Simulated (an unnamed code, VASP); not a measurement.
**Ti33O64 (start site: Ti_i (6-fold void)) in two plane-wave programs**

One calculation is typed for both programs; each brings its own data sets. How far apart do they land? The cell is taken from a series of runs on this material, whose earlier steps may have relaxed, scaled, displaced or heated it; both programs get it as it stands.

Calculated with the unnamed code; plane waves, with VASP 6.6.1 beside it; r2SCAN.

**1. Set-up**

The cell holds 97 atoms: 33 Ti and 64 O. Its edges and angles: a = 9.092 Å, b = 11.028 Å, c = 9.789 Å, α = 90.0°, β = 90.0°, γ = 90.0°. It derives from TiO2 (TiO2 (Pbcn)). Nearest the centre at fractional (0.000, 0.309, 0.375): Ti33 at 0.10 Å, O35 at 1.88 Å, O68 at 1.88 Å, O37 at 1.94 Å, O74 at 1.94 Å, O41 at 1.94 Å, O70 at 1.95 Å, Ti1 at 2.65 Å.

**2. The unnamed code: single point, r2SCAN**

The unnamed code runs on its PAW soft_1 files.

With cell and atoms fixed, the geometry can't cause a difference; cores, projectors, grids and the points listed under the comparison can.

The input, input.yaml:

```yaml
crystal:
  checkpoint: "../qp4.relax.run"
  host: checkpoint
basis:
  ecutwfc: 500
  xc_grid: 2
hamiltonian:
  xc: r2scan
  pseudopotentials: { kind: paw, paw: { folder: soft_1 } }
kpoints:
  mp_grid: { grid: [2, 2, 2], shift: [0.5, 0.5, 0.5] }
scf:
  occupations: { method: fermi_dirac, width: 0.01 }
  max_iter: 100
output:
  forces: true
  eigenvalues: true
  charged_corrections: { defect_position: [0.0, 0.308589, 0.375] }
checkpoint:
  read: "../qp4.relax.run"
  write: "../qp4.point_neutral.run"
  compress: false
  write_wavefunctions: false
  write_every: 100000
```

Launch:

```sh
> dft run input.yaml --threads 32 --pin off --max-ram 56524MiB --backend cuda --events-out ev --progress --plain --runs-dir out --max-vram 78GiB
```

Output:

```text
checkpoint.read: the saved state was converged at a total charge of 4 e, and this run's is 0 e: a saved density that it takes is scaled to its electron count
crystal.checkpoint: the structure is that of <dir>, a `relax` run, at its step 8: its result, under r2scan at a charge of 4 e; 97 atoms read, 0 with a starting moment; this deck's charge is 0 e; cryst [...]
Engine: dft, aarch64-unknown-linux-gnu
[...]
Pseudopotential: Ti, paw, valence charge 12, recommended cutoff 500 eV (meta_gga), soft_1/Ti.paw
Pseudopotential: O, paw, valence charge 6, recommended cutoff 500 eV (meta_gga), soft_1/O.paw
Functional definition: r2SCAN
[...]
Crystal: 97 atoms, lattice volume = 981.528 Å³
Basis set: ecut = 500 eV, 24899 PW (Γ), exchange–correlation on 144×162×144 points (8 copies of the dense FFT grid, shifted against one another)
[...]
SCF iter   1: F=—  HF=-119186.667614 eV  |F-HF|=—  |Δ(HF+E_count)|=         —  Δρ=1.56e-2  dr2=5.30e0  dr2_τ=9.40e-2  ethr=6.78e-4  ⟨swp⟩=2.0  Hψ=8408  notcnv=0
preconditioner: auto → LDOS  [insulator: Δε(μ)=0.052 eV  Ē_g=10.437 eV  σ=0.010 eV  W_gap=0.86  n_scr=286 (ndim 8)  ℏωp=26.9 eV  f_vac=0.018  D(μ)=15.97/eV (n_scr^D=82)  ε∞_Penn≈7.7  β→1.0]
SCF iter   2: F=—  HF=-119186.511285 eV  |F-HF|=—  |Δ(HF+E_count)|=   1.56e-1  Δρ=9.74e-3  dr2=6.39e-1  dr2_τ=7.91e-2  ethr=6.78e-4  ⟨swp⟩=3.0  Hψ=3116  notcnv=0
[...]
SCF iter  16: F=—  HF=-119186.363436 eV  |F-HF|=—  |Δ(HF+E_count)|=   3.10e-8  Δρ=3.74e-6  dr2=2.63e-7  dr2_τ=5.40e-9  ethr=7.53e-11  ⟨swp⟩=2.0  Hψ=2244  notcnv=0  defer=260
SCF iter  17: F=—  HF=-119186.363436 eV  |F-HF|=—  |Δ(HF+E_count)|=   1.66e-8  Δρ=2.21e-6  dr2=1.04e-7  dr2_τ=1.43e-9  ethr=3.37e-11  ⟨swp⟩=2.0  Hψ=2208  notcnv=0  defer=260
[...]
SCF 1 converged in 18 iterations: F = -119186.363436 eV  dr2 = 3.99e-8
[...]
SCF converged after 18 iterations
[...]
```

Elapsed: 4.8 s, on 1 × NVIDIA GB200 (shared by up to 2 runs) with 32 threads of Arm Neoverse V2, shared host; peak memory 1.5 GiB.

The column dr2 measures how far the density is from self-consistency, as an energy; F and HF (Harris–Foulkes) agree once it is small.

**3. VASP: single point, r2SCAN**

The same cell, functional, mesh and smearing now go to VASP, with its own data sets.

Lines of VASP's logs that name or quote its potential files are left out.

The input, INCAR:

```
SYSTEM = Ti33O64
PREC = Accurate
ENCUT = 580
EDIFF = 1E-06
NELM = 120
ISMEAR = -1
SIGMA = 0.01
LREAL = Auto
ALGO = Normal
METAGGA = R2SCAN
LASPH = .TRUE.
NBANDS = 457
LORBIT = 11
LWAVE = .FALSE.
LCHARG = .FALSE.
ISIF = 2
ISYM = 0
GGA_COMPAT = .FALSE.
LMIXTAU = .TRUE.
```

The input, POSCAR:

```
Ti33O64
1.0
    9.0921830200      0.0000000000      0.0000000000
    0.0000000000     11.0276845349      0.0000000000
    0.0000000000      0.0000000000      9.7892710761
Ti O
33 64
Direct
    0.2893319960      0.3381098348      0.3768820311
    0.9977584402      0.4213758539      0.1096972087
    0.2488317843      0.1595476151      0.1243365770
    0.9997502235      0.0466423360      0.3749810807
[... 1 atom line left out ...]
    0.0016816522      0.4212754807      0.6401921076
    0.2490509723      0.1591453885      0.6282338457
[... 4 atom lines left out ...]
    0.9997180244      0.5900261562      0.3750620687
[... 4 atom lines left out ...]
    0.7101755167      0.3381982333      0.3731185279
[... 1 atom line left out ...]
    0.7504687377      0.1592853634      0.1216747750
[... 3 atom lines left out ...]
    0.7506154497      0.1595620984      0.6256030257
[... 9 atom lines left out ...]
    0.9997634122      0.2991130326      0.3749118525
    0.3613471802      0.3094657574      0.0416159853
    0.1149157548      0.4299967072      0.4567459747
    0.3916964785      0.4484339820      0.2860684597
    0.1301769970      0.3125253446      0.2186430240
    0.3661242344      0.1940048201      0.2915983861
    0.1155378581      0.0555948407      0.2100513052
[... 1 atom line left out ...]
    0.1293769954      0.1879534754      0.4558158991
    0.3696082842      0.3083311402      0.5443061706
    0.1154815117      0.4431093742      0.9567967124
[... 1 atom line left out ...]
    0.1352308864      0.3079192520      0.7091837386
[... 1 atom line left out ...]
    0.1130131753      0.0575590191      0.7099110176
[... 1 atom line left out ...]
    0.1342275753      0.1926390346      0.9628321444
[... 1 atom line left out ...]
    0.1160154723      0.9338584383      0.4644526229
[... 3 atom lines left out ...]
    0.1127944696      0.5585387035      0.2097428402
[... 1 atom line left out ...]
    0.1358514432      0.6887232097      0.4591959619
[... 5 atom lines left out ...]
    0.1131807001      0.5588639939      0.7098263097
    0.3820602284      0.5588407728      0.5382938644
[... 1 atom line left out ...]
    0.8643056967      0.3079352875      0.0406421660
    0.6078809643      0.4484297619      0.4640545288
    0.8844891296      0.4299520899      0.2932326108
    0.6298553493      0.3083006939      0.2057353912
    0.8701621915      0.1879602342      0.2941961294
[... 1 atom line left out ...]
    0.8865845809      0.0575842205      0.0402071119
    0.6333199301      0.1939861090      0.4584372275
    0.8693126276      0.3125137412      0.5313447218
[... 1 atom line left out ...]
    0.8838788039      0.4432563155      0.7931050142
    0.6380877025      0.3094671323      0.7082907143
    0.8650875134      0.1926669617      0.7872448209
[... 1 atom line left out ...]
    0.8839935683      0.0556089857      0.5398592499
[... 3 atom lines left out ...]
    0.8836047992      0.9337418284      0.2855368657
[... 1 atom line left out ...]
    0.8637205735      0.6887265479      0.2907550437
    0.6174950029      0.5588750058      0.2116503424
    0.8863729483      0.5589152789      0.0402554579
[... 7 atom lines left out ...]
    0.8868999661      0.5586489786      0.5402439779
    0.6353674495      0.6934404527      0.9601551160
```

The input, KPOINTS:

```
Points of the shifted mesh
8
Reciprocal
 0.2500000000  0.2500000000  0.2500000000 1
 0.2500000000  0.2500000000  0.7500000000 1
 0.2500000000  0.7500000000  0.2500000000 1
 0.2500000000  0.7500000000  0.7500000000 1
 0.7500000000  0.2500000000  0.2500000000 1
 0.7500000000  0.2500000000  0.7500000000 1
 0.7500000000  0.7500000000  0.2500000000 1
 0.7500000000  0.7500000000  0.7500000000 1
```

Potentials, in the order of the species: Ti_sv and O (PBE family, release 64).

Launch:

```sh
> export OMP_NUM_THREADS=3
> mpirun -np 1 vasp_std
```

Output:

```text
[banner, memory and clock lines left out]
running    1 mpi-ranks, on    1 nodes
[...]
Offloading initialized ...    1 GPUs detected
[...]
|                                                                             |
|               ----> ADVICE to this user running VASP <----                  |
|                                                                             |
|     You enforced a specific xc type in the INCAR file but a different       |
|     [... a line on the potential file left out ...]
|     I HOPE YOU KNOW WHAT YOU ARE DOING!                                     |
|                                                                             |

 LDA part: xc-table for (None), standard interpolation
 POSCAR, INCAR and KPOINTS ok, starting setup
[...]
entering main loop
       N       E                     dE             d eps       ncg     rms          rms(c)
DAV:   1     0.145809558638E+05    0.14581E+05   -0.40309E+05  7312   0.227E+03
DAV:   2     0.208323998746E+04   -0.12498E+05   -0.12043E+05  7312   0.722E+02
DAV:   3    -0.121892762257E+04   -0.33022E+04   -0.31824E+04  8792   0.312E+02
DAV:   4    -0.160213978900E+04   -0.38321E+03   -0.38063E+03 10296   0.112E+02
[...]
DAV:  22    -0.113002399632E+04   -0.63518E-05   -0.65627E-05 11208   0.274E-02    0.178E-02
DAV:  23    -0.113002399664E+04   -0.31668E-06   -0.22896E-05 10552   0.159E-02    0.102E-02
DAV:  24    -0.113002399747E+04   -0.83157E-06   -0.77023E-06  8144   0.868E-03
   1 F= -.11300240E+04 E0= -.11300138E+04  d E =-.203631E-01
```

OUTCAR, selected parts (step 3):

```text
  FREE ENERGIE OF THE ION-ELECTRON SYSTEM (eV)
  ---------------------------------------------------
  free  energy   TOTEN  =     -1130.0239974714 eV

  energy  without entropy=    -1130.0036343437  energy(sigma->0) =    -1130.01381591
```

This run has no spin polarisation, so a moment on Ti, if there is one, isn't seen. The gap is read on the k-mesh alone, so it is an upper bound where the band edges lie off the mesh. The PAW data sets were made with PBE, which is usual practice but a small mismatch for other functionals.

**4. Comparison**

Known differences besides the potentials themselves: VASP keeps PBE cores, the unnamed code makes them for the functional; the cutoff is 500 eV in the unnamed code and 580 eV in VASP (PREC = Accurate, projectors in real space); in our runs with r2SCAN, forces from VASP's data set Ti_sv part from the unnamed code's all-electron ones, so neither program is the reference here. Total energies have different zeros and are not compared.

The two programs side by side:

```
              quantity  unnamed  VASP  difference
gap on the k mesh (eV)   0.020  0.021       0.000
```

Forces on 8 of the 97 atoms, those with the largest forces and the largest differences (eV/Å; atoms numbered as in POSCAR):

```csv
atom,"unnamed code x, y, z","VASP x, y, z"
Ti1,"-1.575, -0.474, 0.176","-1.708, -0.540, 0.175"
Ti2,"-0.055, -0.229, 0.968","-0.040, -0.195, 1.072"
Ti4,"-0.003, 1.370, 0.000","-0.003, 1.497, 0.000"
Ti6,"0.060, -0.225, -0.968","0.044, -0.190, -1.070"
Ti17,"1.573, -0.480, -0.172","1.706, -0.549, -0.170"
O36,"0.280, 0.340, -0.308","0.349, 0.449, -0.369"
O41,"0.540, -0.609, 0.600","0.582, -0.650, 0.622"
O70,"-0.546, -0.615, -0.605","-0.587, -0.656, -0.626"
```

The forces differ by 49 meV/Å r.m.s., which is 15.7 % of the r.m.s. force of 0.312 eV/Å (both taken over all components). A gap on the mesh is an upper bound, since the band edges may lie between its points.

**5. Summary of results**

* r.m.s. force difference (single point, r2SCAN): 16 % of the r.m.s. force

**Reading.** The r.m.s. force difference is 16 % of the r.m.s. force (single point, r2SCAN), beyond the 3 % picked in this series as the mark of a large difference. What causes the difference of the single point, r2SCAN pair stays open here. Such differences can come from data sets, numerical settings and the points named under the comparisons, not from the functional's error against experiment.

[Lines on the potential files, build, host, timing and source positions are cut from VASP's logs without a mark.]

[Logs are printed without paths, hosts, clocks, repeated set-up lines and the standing remarks that a program may print on its own settings, such as how far it seeks lower states.]

[Hosts, paths, dates, database ids (printed as entryN), source tags and the programs' standing remarks are cut or masked in the printed files.]

[VASP runs that did not converge can be left out without a line of their own.]
